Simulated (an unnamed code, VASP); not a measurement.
# WS2 (Tungstenite): VASP beside the unnamed code

Wanted: the spread between two codes on one cell, functional and k mesh. The cell is taken from a series of runs on this material, whose earlier steps may have relaxed, scaled, displaced or heated it; both programs get it as it stands.

Method: plane waves, with VASP 6.6.1 beside it; PBE, PBEsol and PBEsol with D3(BJ), in the unnamed code.

### 1. Starting point

The structure is hexagonal, space group P6_3/mmc (No. 194). Conventional cell: a = 3.180 Å, b = 3.180 Å, c = 15.700 Å, α = 90.00°, β = 90.00°, γ = 120.00°. Nearest to W lie 6 S at 2.41 Å. Nearest to S lie 3 W at 2.41 Å. Farther neighbours and most contacts between anions are not listed.

Coordinates:

```cif
data_structure
_symmetry_space_group_name_H-M 'P6_3/mmc'
_symmetry_Int_Tables_number 194
_cell_length_a 3.1800
_cell_length_b 3.1800
_cell_length_c 15.7000
_cell_angle_alpha 90.000
_cell_angle_beta 90.000
_cell_angle_gamma 120.000
_cell_volume 137.49
loop_
_atom_site_label
_atom_site_type_symbol
_atom_site_symmetry_multiplicity
_atom_site_Wyckoff_symbol
_atom_site_fract_x
_atom_site_fract_y
_atom_site_fract_z
_atom_site_occupancy
W1 W 2 d 0.33333 0.66667 0.75000 1
S1 S 4 f 0.33333 0.66667 0.15048 1
```

### 2. VASP: single point, PBE

With cell and atoms fixed, the geometry can't cause a difference; cores, projectors, grids and the points listed under the comparison can.

Lines of VASP's logs that name or quote its potential files are left out.

The input, INCAR:

```
SYSTEM = WS2
PREC = Accurate
ENCUT = 600
EDIFF = 1E-06
NELM = 120
ISMEAR = 0
SIGMA = 0.01
LREAL = .FALSE.
ALGO = Normal
GGA = PE
NBANDS = 24
LASPH = .TRUE.
LORBIT = 11
LWAVE = .FALSE.
LCHARG = .FALSE.
ISIF = 2
GGA_COMPAT = .FALSE.
EFERMI = MIDGAP
KPAR = 2
```

The input, POSCAR:

```
WS2
1.0
    3.1800000000      0.0000000000      0.0000000000
   -1.5900000000      2.7539607840      0.0000000000
    0.0000000000      0.0000000000     15.7000000000
W S
2 4
Direct
    0.3333333332      0.6666666668      0.1480891720
    0.6666666666      0.3333333334      0.6480891720
    0.3333333332      0.6666666668      0.5485668790
    0.6666666666      0.3333333334      0.0485668790
    0.3333333332      0.6666666668      0.7476114650
    0.6666666666      0.3333333334      0.2476114650
```

The input, KPOINTS:

```
Automatic mesh
0
Gamma
12 12 2
0 0 0
```

The projector-augmented-wave data sets are W and S (PBE family, release 64).

Launch:

```
mpirun -np 2 vasp_std
```

Numbers of over 12 decimals in the logs are rounded to 6 here.

Output:

```text
[banner, memory and clock lines left out]
running    2 mpi-ranks, on    1 nodes
 distrk:  each k-point on    1 cores,    2 groups
 distr:  one band on    1 cores,    1 groups

 POSCAR found type information on POSCAR W S
 POSCAR found :  2 types and       6 ions
 LDA part: xc-table for (Slater+PW92), standard interpolation
 POSCAR, INCAR and KPOINTS ok, starting setup
 FFT: planning ... GRIDC
 FFT: planning ... GRID_SOFT
 FFT: planning ... GRID
 WAVECAR not read
 entering main loop
       N       E                     dE             d eps       ncg     rms          rms(c)
DAV:   1     0.224914443189E+03    0.22491E+03   -0.16900E+04  1824   0.144E+03
DAV:   2    -0.305012993838E+02   -0.25542E+03   -0.24634E+03  2512   0.290E+02
DAV:   3    -0.499305275220E+02   -0.19429E+02   -0.19291E+02  2512   0.777E+01
DAV:   4    -0.503733040523E+02   -0.44278E+00   -0.44183E+00  2488   0.129E+01
DAV:   5    -0.503872737757E+02   -0.13970E-01   -0.13962E-01  2456   0.213E+00    0.390E+01
DAV:   6    -0.478781504924E+02    0.25091E+01   -0.11806E+01  2688   0.170E+01    0.176E+01
DAV:   7    -0.475766620535E+02    0.30149E+00   -0.31007E+00  2456   0.102E+01    0.873E+00
DAV:   8    -0.474654281524E+02    0.11123E+00   -0.39849E-01  2528   0.396E+00    0.123E+00
DAV:   9    -0.474600875105E+02    0.53406E-02   -0.60334E-02  2544   0.130E+00    0.477E-01
DAV:  10    -0.474587852047E+02    0.13023E-02   -0.13455E-02  2592   0.664E-01    0.383E-01
DAV:  11    -0.474589169614E+02   -0.13176E-03   -0.17897E-03  2576   0.267E-01    0.114E-01
DAV:  12    -0.474589092481E+02    0.77132E-05   -0.71726E-04  2512   0.164E-01    0.578E-02
DAV:  13    -0.474589205047E+02   -0.11257E-04   -0.56432E-05  2376   0.511E-02    0.223E-02
DAV:  14    -0.474589216074E+02   -0.11027E-05   -0.46534E-06  2216   0.160E-02    0.531E-03
DAV:  15    -0.474589214944E+02    0.11306E-06   -0.79047E-07  1520   0.616E-03
   1 F= -.47458921E+02 E0= -.47458921E+02  d E =0.000000E+00
```

Hardware: 2 MPI ranks of AMD EPYC 9R45 (Zen 5), shared host.

Parts of OUTCAR (step 2):

```text
ion  position               nearest neighbor table
   1  0.333  0.667  0.148-   4 2.41   6 2.41   4 2.41   6 2.41   4 2.41   6 2.41
   2  0.667  0.333  0.648-   3 2.41   5 2.41   3 2.41   5 2.41   3 2.41   5 2.41
   3  0.333  0.667  0.549-   2 2.41   2 2.41   2 2.41
   4  0.667  0.333  0.049-   1 2.41   1 2.41   1 2.41
   5  0.333  0.667  0.748-   2 2.41   2 2.41   2 2.41
   6  0.667  0.333  0.248-   1 2.41   1 2.41   1 2.41

  LATTYP: Found a hexagonal cell.
 ALAT       =     3.1800000000
 C/A-ratio  =     4.9371069182

 Subroutine GETGRP returns: Found 24 space group operations
 (whereof  6 operations were pure point group operations)

The static configuration has the point symmetry C_3v.
 The point group associated with its full space group is D_6h.

 Found     38 irreducible k-points:

   k-points           NKPTS =     38   k-points in BZ     NKDIM =     38   number of bands    NBANDS=     24

   dimension x,y,z NGX =    28 NGY =   28 NGZ =  126
   dimension x,y,z NGXF=    56 NGYF=   56 NGZF=  252

   ENCUT  =  600.0 eV  44.10 Ry    6.64 a.u.   6.35  6.35 31.36*2*pi/ulx,y,z

   NELECT =      36.0000    total number of electrons

 k-points in reciprocal lattice and weights: Automatic mesh
   0.00000000  0.00000000  0.00000000       0.003
   0.08333333  0.00000000  0.00000000       0.021
   0.16666667  0.00000000  0.00000000       0.021
   0.25000000  0.00000000  0.00000000       0.021
   0.33333333  0.00000000  0.00000000       0.021
   0.41666667  0.00000000  0.00000000       0.021
   0.50000000  0.00000000  0.00000000       0.010
   0.08333333  0.08333333  0.00000000       0.021
   0.16666667  0.08333333  0.00000000       0.042
[...]
0.33333333  0.25000000  0.50000000       0.042
   0.33333333  0.33333333  0.50000000       0.007

 average (electrostatic) potential at core
       1 -42.5581       2 -42.5581       3 -88.2962       4 -88.2962       5 -88.2962
       6 -88.2962

 E-fermi :   4.1147

 k-point     1 :       0.0000    0.0000    0.0000
  band No.  band energies     occupation
    ...
     14       1.5276      2.00000
     15       1.5283      2.00000
     16       1.5283      2.00000
     17       2.9869      2.00000
     18       3.2646      2.00000
     19       6.0629      0.00000
     20       6.0632      0.00000
     21       6.0634      0.00000
     22       6.0648      0.00000
     23       6.2307      0.00000
    ...

 k-point     2 :       0.0833    0.0000    0.0000
  band No.  band energies     occupation
    ...
     14       1.3487      2.00000
     15       1.6866      2.00000
     16       1.8239      2.00000
     17       2.9503      2.00000
     18       3.1773      2.00000
     19       5.9027      0.00000
     20       5.9496      0.00000
     21       5.9794      0.00000
     22       6.0123      0.00000
     23       6.1253      0.00000
    ...

 k-point     3 :       0.1667    0.0000    0.0000
  band No.  band energies     occupation
    ...
     14       0.9294      2.00000
     15       1.6914      2.00000
     16       1.8531      2.00000
     17       2.7407      2.00000
     18       2.8486      2.00000
     19       5.4321      0.00000
     20       5.6930      0.00000
     21       5.8970      0.00000
     22       5.9035      0.00000
     23       5.9282      0.00000
    ...

  Total        0.5090308      0.5090308      0.9831801      0.0000000      0.0000000     -0.0000000
  in kB        5.9315766      5.9315766     11.4566892      0.0000000      0.0000000     -0.0000000
  external PRESSURE =       7.7732808 kB  Pullay stress =       0.0000000 kB

  energy-cutoff  :      600.00
  volume of cell :      137.49
      direct lattice vectors                 reciprocal lattice vectors
     3.180000000  0.000000000  0.000000000     0.314465409  0.181556688  0.000000000
    -1.590000000  2.753960784  0.000000000     0.000000000  0.363113377  0.000000000
     0.000000000  0.000000000 15.700000000     0.000000000  0.000000000  0.063694268

 POSITION                                       TOTAL-FORCE (eV/Angst)
 -----------------------------------------------------------------------------------
     -0.00000      1.83597      2.32500        -0.000000     -0.000000     -0.000000
      1.59000      0.91799     10.17500        -0.000000     -0.000000     -0.000000
     -0.00000      1.83597      8.61250        -0.000000     -0.000000     -0.165880
      1.59000      0.91799      0.76250         0.000000      0.000000     -0.165880
     -0.00000      1.83597     11.73750        -0.000000     -0.000000      0.165880
      1.59000      0.91799      3.88750         0.000000      0.000000      0.165880
 -----------------------------------------------------------------------------------
    total drift:                                0.000001     -0.000000      0.000017

  FREE ENERGIE OF THE ION-ELECTRON SYSTEM (eV)
  ---------------------------------------------------
  free  energy   TOTEN  =       -47.4589214944 eV

  energy  without entropy=      -47.4589214944  energy(sigma->0) =      -47.45892149

 total charge
# of ion       s       p       d       tot
------------------------------------------
    1        0.564   0.709   4.233   5.506
    2        0.564   0.709   4.233   5.506
    3        1.358   2.362   0.000   3.720
    4        1.358   2.362   0.000   3.720
    5        1.358   2.362   0.000   3.720
    6        1.358   2.362   0.000   3.720
--------------------------------------------------
tot          6.562  10.864   8.467  25.892

[... 3 further parts left out ...]
```

This run has no spin polarisation, so a moment on W, if there is one, isn't seen.

### 3. The unnamed code: single point, PBE

Unnamed-code runs on PAW files that the input asks for by source.

The same cell, functional and mesh now go to the unnamed code, which takes its cutoff from its data sets.

The input, input.yaml:

```yaml
crystal:
  lattice:
    - [3.18, 0.0, 0.0]
    - [-1.59, 2.753960784, 0.0]
    - [0.0, 0.0, 15.7]
  atoms:
    - { symbol: W, position: [0.3333333333, 0.6666666667, 0.148089172] }
    - { symbol: W, position: [0.6666666667, 0.3333333333, 0.648089172] }
    - { symbol: S, position: [0.3333333333, 0.6666666667, 0.548566879] }
    - { symbol: S, position: [0.6666666667, 0.3333333333, 0.048566879] }
    - { symbol: S, position: [0.3333333333, 0.6666666667, 0.747611465] }
    - { symbol: S, position: [0.6666666667, 0.3333333333, 0.247611465] }
kpoints:
  mp_grid: { grid: [12, 12, 2] }
hamiltonian:
  xc: pbe
  pseudopotentials: { kind: paw, source: dft }
scf:
  occupations: { method: fixed }
  n_extra_bands: 6
  convergence: { dr2_threshold: 1.0e-09 }
output:
  eigenvalues: true
  forces: true
  stress: true
```

Launch:

```
dft run input.yaml --threads 16 --pin off --max-ram 73728MiB --backend cpu --events-out ev --progress --plain --runs-dir out
```

Output:

```text
Warning: output.stress: scf.convergence.dr2_threshold = 1e-9 eV is looser than the 6e-10 eV advised for a printed stress (1e-10 eV for each atom of the cell: 6). What an SCF threshold leaves in a stress goes as its square root, and in the free energy as the threshold itself, and one threshold admits the most on a small cell: [figures from the program's tests cut] Set scf.convergence.dr2_threshold to 6e-10 eV or tighter. The threshold is an SCF's pass mark: one that does not reach it within its budget of iterations ends unconverged, or closes short of it on a stop that the run arms, and scf.convergence.dr2_threshold's page says what that costs each kind of run
scf.n_extra_bands = 6 over 40 filled bands (N_el = 80.0): the run solves 46 bands
Engine: dft, aarch64-unknown-linux-gnu
Pseudopotentials: kind: paw
Pseudopotential: W, paw, valence charge 28, recommended cutoff 760 eV (normal), W.paw
Pseudopotential: S, paw, valence charge 6, recommended cutoff 510 eV (normal), S.paw
Functional definition: PBE
  parameter kappa = 0.804
  parameter beta = 0.066725
  exchange = pbe_x(kappa = kappa, mu = beta*pi^2/3)
  correlation = pbe_c(beta = beta)
Crystal: 6 atoms, lattice volume = 137.494 Å³
Basis set: ecut = 760 eV, 6497 PW (Γ), exchange–correlation on 64×64×320 points (8 copies of the dense FFT grid, shifted against one another)
Bands: 46, of which v1, the nominal top of the filled ones, is band 40 counted from 1 (39 counted from 0)
Symmetry: 24 space group operations
Space group: P63/mmc (ITA 194), of the structure as read, at distance tolerance 5.2e-5 Å
k-points: 38 of 288
Non-local potential: W, projectors of the file, l = 0: 3, l = 1: 3, l = 2: 2, l = 3: 3
Non-local potential: S, projectors of the file, l = 0: 2, l = 1: 2, l = 2: 2
PAW form: soft (Blöchl's): semilocal exchange-correlation on the pseudo side does not see the compensation charge
PAW one-centre angular grid: W, 590 points (default); XC on 64 Gauss nodes
PAW one-centre angular grid: S, 110 points (default); XC on 64 Gauss nodes
Initial density: superposition of atomic densities (chi_scale 0.1, normalization cell, long waves kept (reshape's long-wave potential 0.10 eV rms))
Initial wavefunctions: pseudopotential atomic-orbital guess
Functional: x = pbe(κ = 0.804, μ = 0.219515), c = pbe(β = 0.066725)
SCF iter   1: F=—  HF=-39376.327175 eV  |F-HF|=—  |Δ(HF+E_count)|=         —  Δρ=3.64e-2  dr2=3.46e0  ethr=3.10e-3  ⟨swp⟩=5.9  Hψ=7022  notcnv=0  defer=100
preconditioner: auto → Resta (q_TF=auto, 2.493 Å⁻¹)  ε∞=2.9  [insulator: Δε(μ)=1.274 eV  Ē_g=18.312 eV  n_scr=42 (ndim 8)  ℏωp=25.3 eV  f_vac=0.248  ε∞_Penn≈2.9]
SCF iter   2: F=—  HF=-39375.582058 eV  |F-HF|=—  |Δ(HF+E_count)|=   7.45e-1  Δρ=2.05e-2  dr2=5.25e-1  ethr=3.10e-3  ⟨swp⟩=2.8  Hψ=2731  notcnv=0  defer=119
SCF iter   3: F=—  HF=-39375.499395 eV  |F-HF|=—  |Δ(HF+E_count)|=   8.27e-2  Δρ=9.57e-3  dr2=2.96e-1  ethr=6.56e-4  ⟨swp⟩=3.6  Hψ=3339  notcnv=0  defer=144
SCF iter   4: F=—  HF=-39375.458076 eV  |F-HF|=—  |Δ(HF+E_count)|=   4.13e-2  Δρ=3.33e-3  dr2=1.53e-2  ethr=3.70e-4  ⟨swp⟩=3.1  Hψ=2511  notcnv=0  defer=146
SCF iter   5: F=—  HF=-39375.458036 eV  |F-HF|=—  |Δ(HF+E_count)|=   4.02e-5  Δρ=9.78e-4  dr2=1.36e-3  ethr=1.91e-5  ⟨swp⟩=2.8  Hψ=3114  notcnv=0  defer=150
SCF iter   6: F=—  HF=-39375.458094 eV  |F-HF|=—  |Δ(HF+E_count)|=   5.78e-5  Δρ=3.25e-4  dr2=1.73e-4  ethr=1.70e-6  ⟨swp⟩=2.0  Hψ=2972  notcnv=0  defer=150
SCF iter   7: F=—  HF=-39375.458258 eV  |F-HF|=—  |Δ(HF+E_count)|=   1.64e-4  Δρ=8.52e-5  dr2=1.33e-5  ethr=2.16e-7  ⟨swp⟩=3.2  Hψ=3885  notcnv=0  defer=145
SCF iter   8: F=—  HF=-39375.458262 eV  |F-HF|=—  |Δ(HF+E_count)|=   4.01e-6  Δρ=1.24e-5  dr2=2.76e-7  ethr=1.66e-8  ⟨swp⟩=2.1  Hψ=3123  notcnv=0  defer=135
SCF iter   9: F=—  HF=-39375.457869 eV  |F-HF|=—  |Δ(HF+E_count)|=   3.92e-4  Δρ=3.34e-6  dr2=2.06e-8  ethr=3.44e-10  ⟨swp⟩=2.8  Hψ=3438  notcnv=0  defer=96
SCF iter  10: F=-39375.457869 eV  HF=-39375.457869 eV  |F-HF|=1.06e-9  |Δ(HF+E_count)|=   6.89e-8  Δρ=5.12e-7  dr2=3.92e-10  ethr=1.25e-12  ⟨swp⟩=14.7  Hψ=12460  notcnv=0
SCF 1 converged in 10 iterations: F = -39375.457869 eV  dr2 = 3.92e-10
  greatest PAW one-centre occupation: 0.998 electrons in one spin orbital (limit 2), on the W atom at site 1 (counted from 0), in its partial waves of l = 3
SCF converged after 10 iterations
Free energy (F): -39375.457869 eV
Harris-Foulkes:  -39375.457869 eV  (|F-HF|=1.06e-9)
Internal energy: -39375.457869 eV  (E = F + TS)
E sigma→0 (E₀):  -39375.457869 eV
Fermi energy:    8.614265 eV
--- Per-component energies (eV) ---
  E_band       = -1058.280337
  E_kinetic    = 1973.693590
  E_local      = -35280.320110  (includes V_loc(G=0)·N_el)
  E_nonlocal   = 3547.994418
  E_hartree    = 13787.300872
  E_xc         = -864.996463
  E_vxc        = -973.521893  (∫ρ·V_xc dr)
  E_paw        = -17507.254675  (= ΣΔE_a)
  E_vpaw       = 2099.273265  (= ΣTr[D̂ρ^β])
  E_aug_tail   = -0.000081  (compensation charges beyond the density's cutoff)
  E_ewald      = -5031.875419
  E_smearing   = -0.000000  (= −TS)
  E_closure    = 0.000000  (closes the sum)
  Σ components = -39375.457869   (vs F -39375.457869, Δ=0.00e0)
--- Forces (eV/Å), atoms counted from 1 ---
  atom   1  W      0.00000000     0.00000000     0.00000000
  atom   2  W      0.00000000    -0.00000000    -0.00000000
  atom   3  S     -0.00000000    -0.00000000    -0.23692868
  atom   4  S      0.00000000     0.00000000    -0.23692868
  atom   5  S     -0.00000000    -0.00000000     0.23692868
  atom   6  S      0.00000000     0.00000000     0.23692868
  max |Σ_I F_I| component: 7.40e-17 eV/Å
--- Stress (GPa, compression-positive) ---
        1.207083      -0.000000      -0.000000
        0.000000       1.207083      -0.000000
       -0.000000      -0.000000       1.679933
  P = ⅓ Tr σ = 1.3647 GPa (13.647 kbar)
--- Band table (eV; the first three rows and the last of 38) ---
  k-point 0: bands = [... 36 lower, 6.8492, 6.8492, 8.3333, 8.6143, 11.3900, 11.3900, 11.3903, 11.3903, ... 2 higher]
  k-point 1: bands = [... 36 lower, 6.8488, 6.8488, 8.4853, 8.4853, 11.3901, 11.3901, 11.3901, 11.3901, ... 2 higher]
  k-point 2: bands = [... 36 lower, 7.0117, 7.1495, 8.2967, 8.5265, 11.2348, 11.2790, 11.3072, 11.3441, ... 2 higher]
  k-point 37: bands = [... 36 lower, 6.1365, 6.1365, 8.4871, 8.4871, 10.3009, 10.3009, 11.8692, 11.8692, ... 2 higher]
```

The job ended after 3 s (16 threads of Arm Neoverse V2, shared host; peak memory 1.8 GiB).

In the SCF lines HF is the Harris–Foulkes energy and dr2 the Hartree energy of the density residual, in eV; the loop may stop once dr2 is under the threshold and the program's other checks hold. Hψ counts applications of the Hamiltonian.

The run ends at a pressure of 1.36 GPa, with forces up to 0.24 eV/Å.

### 4. Comparison

Known differences besides the potentials themselves: fixed occupations in the unnamed code, narrow Gaussian smearing in VASP; the data sets hold 80 valence electrons in the unnamed code (on PAW files that the input asks for by source) and 36 in VASP; the cutoff is 760 eV in the unnamed code and 600 eV in VASP. Total energies have different zeros and are not compared.

Compared:

```
              quantity  unnamed  VASP  difference
        pressure (GPa)    1.36   0.78       +0.59
gap on the k mesh (eV)   1.687  1.700      -0.014
```

Forces (eV/Å; atoms numbered as in POSCAR):

| atom | unnamed code x, y, z | VASP x, y, z |
| --- | --- | --- |
| W1 | 0.000, 0.000, 0.000 | 0.000, 0.000, 0.000 |
| W2 | 0.000, 0.000, 0.000 | 0.000, 0.000, 0.000 |
| S3 | 0.000, 0.000, -0.237 | 0.000, 0.000, -0.166 |
| S4 | 0.000, 0.000, -0.237 | 0.000, 0.000, -0.166 |
| S5 | 0.000, 0.000, 0.237 | 0.000, 0.000, 0.166 |
| S6 | 0.000, 0.000, 0.237 | 0.000, 0.000, 0.166 |

The forces differ by 33 meV/Å r.m.s., which is 42.8 % of the r.m.s. force of 0.078 eV/Å (both taken over all components). A gap on the mesh is an upper bound, since the band edges may lie between its points; neither run holds spin-orbit coupling, which can move the band edges of a compound of W.

### 5. Other set-ups

Further runs change the set-up of one program: the unnamed code's method, potentials or start, or VASP's data sets, cutoff or form of LDA. The table gives the unnamed code less VASP for each quantity, since a change that brings one quantity closer may part another.

```csv
run,r.m.s. force difference (meV/Å),pressure (GPa),gap on the k mesh (eV)
as above,33,0.59,-0.014
VASP with the data sets W_sv and S and a cutoff of 500 eV,3.6,0.11,-0.012
```

### 6. The unnamed code: single point, PBEsol

A single point takes one fixed geometry, so differences don't come from the geometry; what else differs is listed under the comparison.

The cell is taken from a series of runs on this material, whose earlier steps may have relaxed, scaled, displaced or heated it; both programs get it as it stands.

Changes to input.yaml since step 3:

```diff
@@ -15,3 +15,3 @@
 hamiltonian:
-  xc: pbe
+  xc: pbesol
   pseudopotentials: { kind: paw, source: dft }
```

Output:

```text
[...]
Crystal: 6 atoms, lattice volume = 137.494 Å³
Basis set: ecut = 760 eV, 6497 PW (Γ), exchange–correlation on 64×64×320 points (8 copies of the dense FFT grid, shifted against one another)
Bands: 46, of which v1, the nominal top of the filled ones, is band 40 counted from 1 (39 counted from 0)
Symmetry: 24 space group operations
[...]
k-points: 38 of 288
[...]
k-point 0: bands = [... 36 lower, 6.7765, 6.7765, 8.2456, 8.5236, 11.3041, 11.3041, 11.3044, 11.3044, ... 2 higher]
  k-point 1: bands = [... 36 lower, 6.7762, 6.7762, 8.3961, 8.3961, 11.3042, 11.3042, 11.3042, 11.3042, ... 2 higher]
  k-point 2: bands = [... 36 lower, 6.9467, 7.0850, 8.2088, 8.4365, 11.1615, 11.1849, 11.2120, 11.2700, ... 2 higher]
  k-point 37: bands = [... 36 lower, 6.0767, 6.0767, 8.3982, 8.3982, 10.2012, 10.2012, 11.7511, 11.7511, ... 2 higher]
[key lines of the parts left out:]
SCF converged after 11 iterations
Free energy (F): -39049.517573 eV
Fermi energy:    8.523583 eV
P = ⅓ Tr σ = -2.2730 GPa (-22.730 kbar)
```

Elapsed: 3 s, on 16 threads of Arm Neoverse V2, shared host; peak memory 1.8 GiB.

The run ends at a pressure of -2.27 GPa, with forces up to 0.15 eV/Å.

[end of part 1 of 2]

[Lines on the potential files, build, host, timing and source positions are cut from VASP's logs without a mark.]

[Logs are printed without paths, hosts, clocks, repeated set-up lines and the standing remarks that a program may print on its own settings, such as how far it seeks lower states.]

[Hosts, paths, dates, database ids (printed as entryN), source tags and the programs' standing remarks are cut or masked in the printed files.]

[VASP runs that did not converge can be left out without a line of their own.]
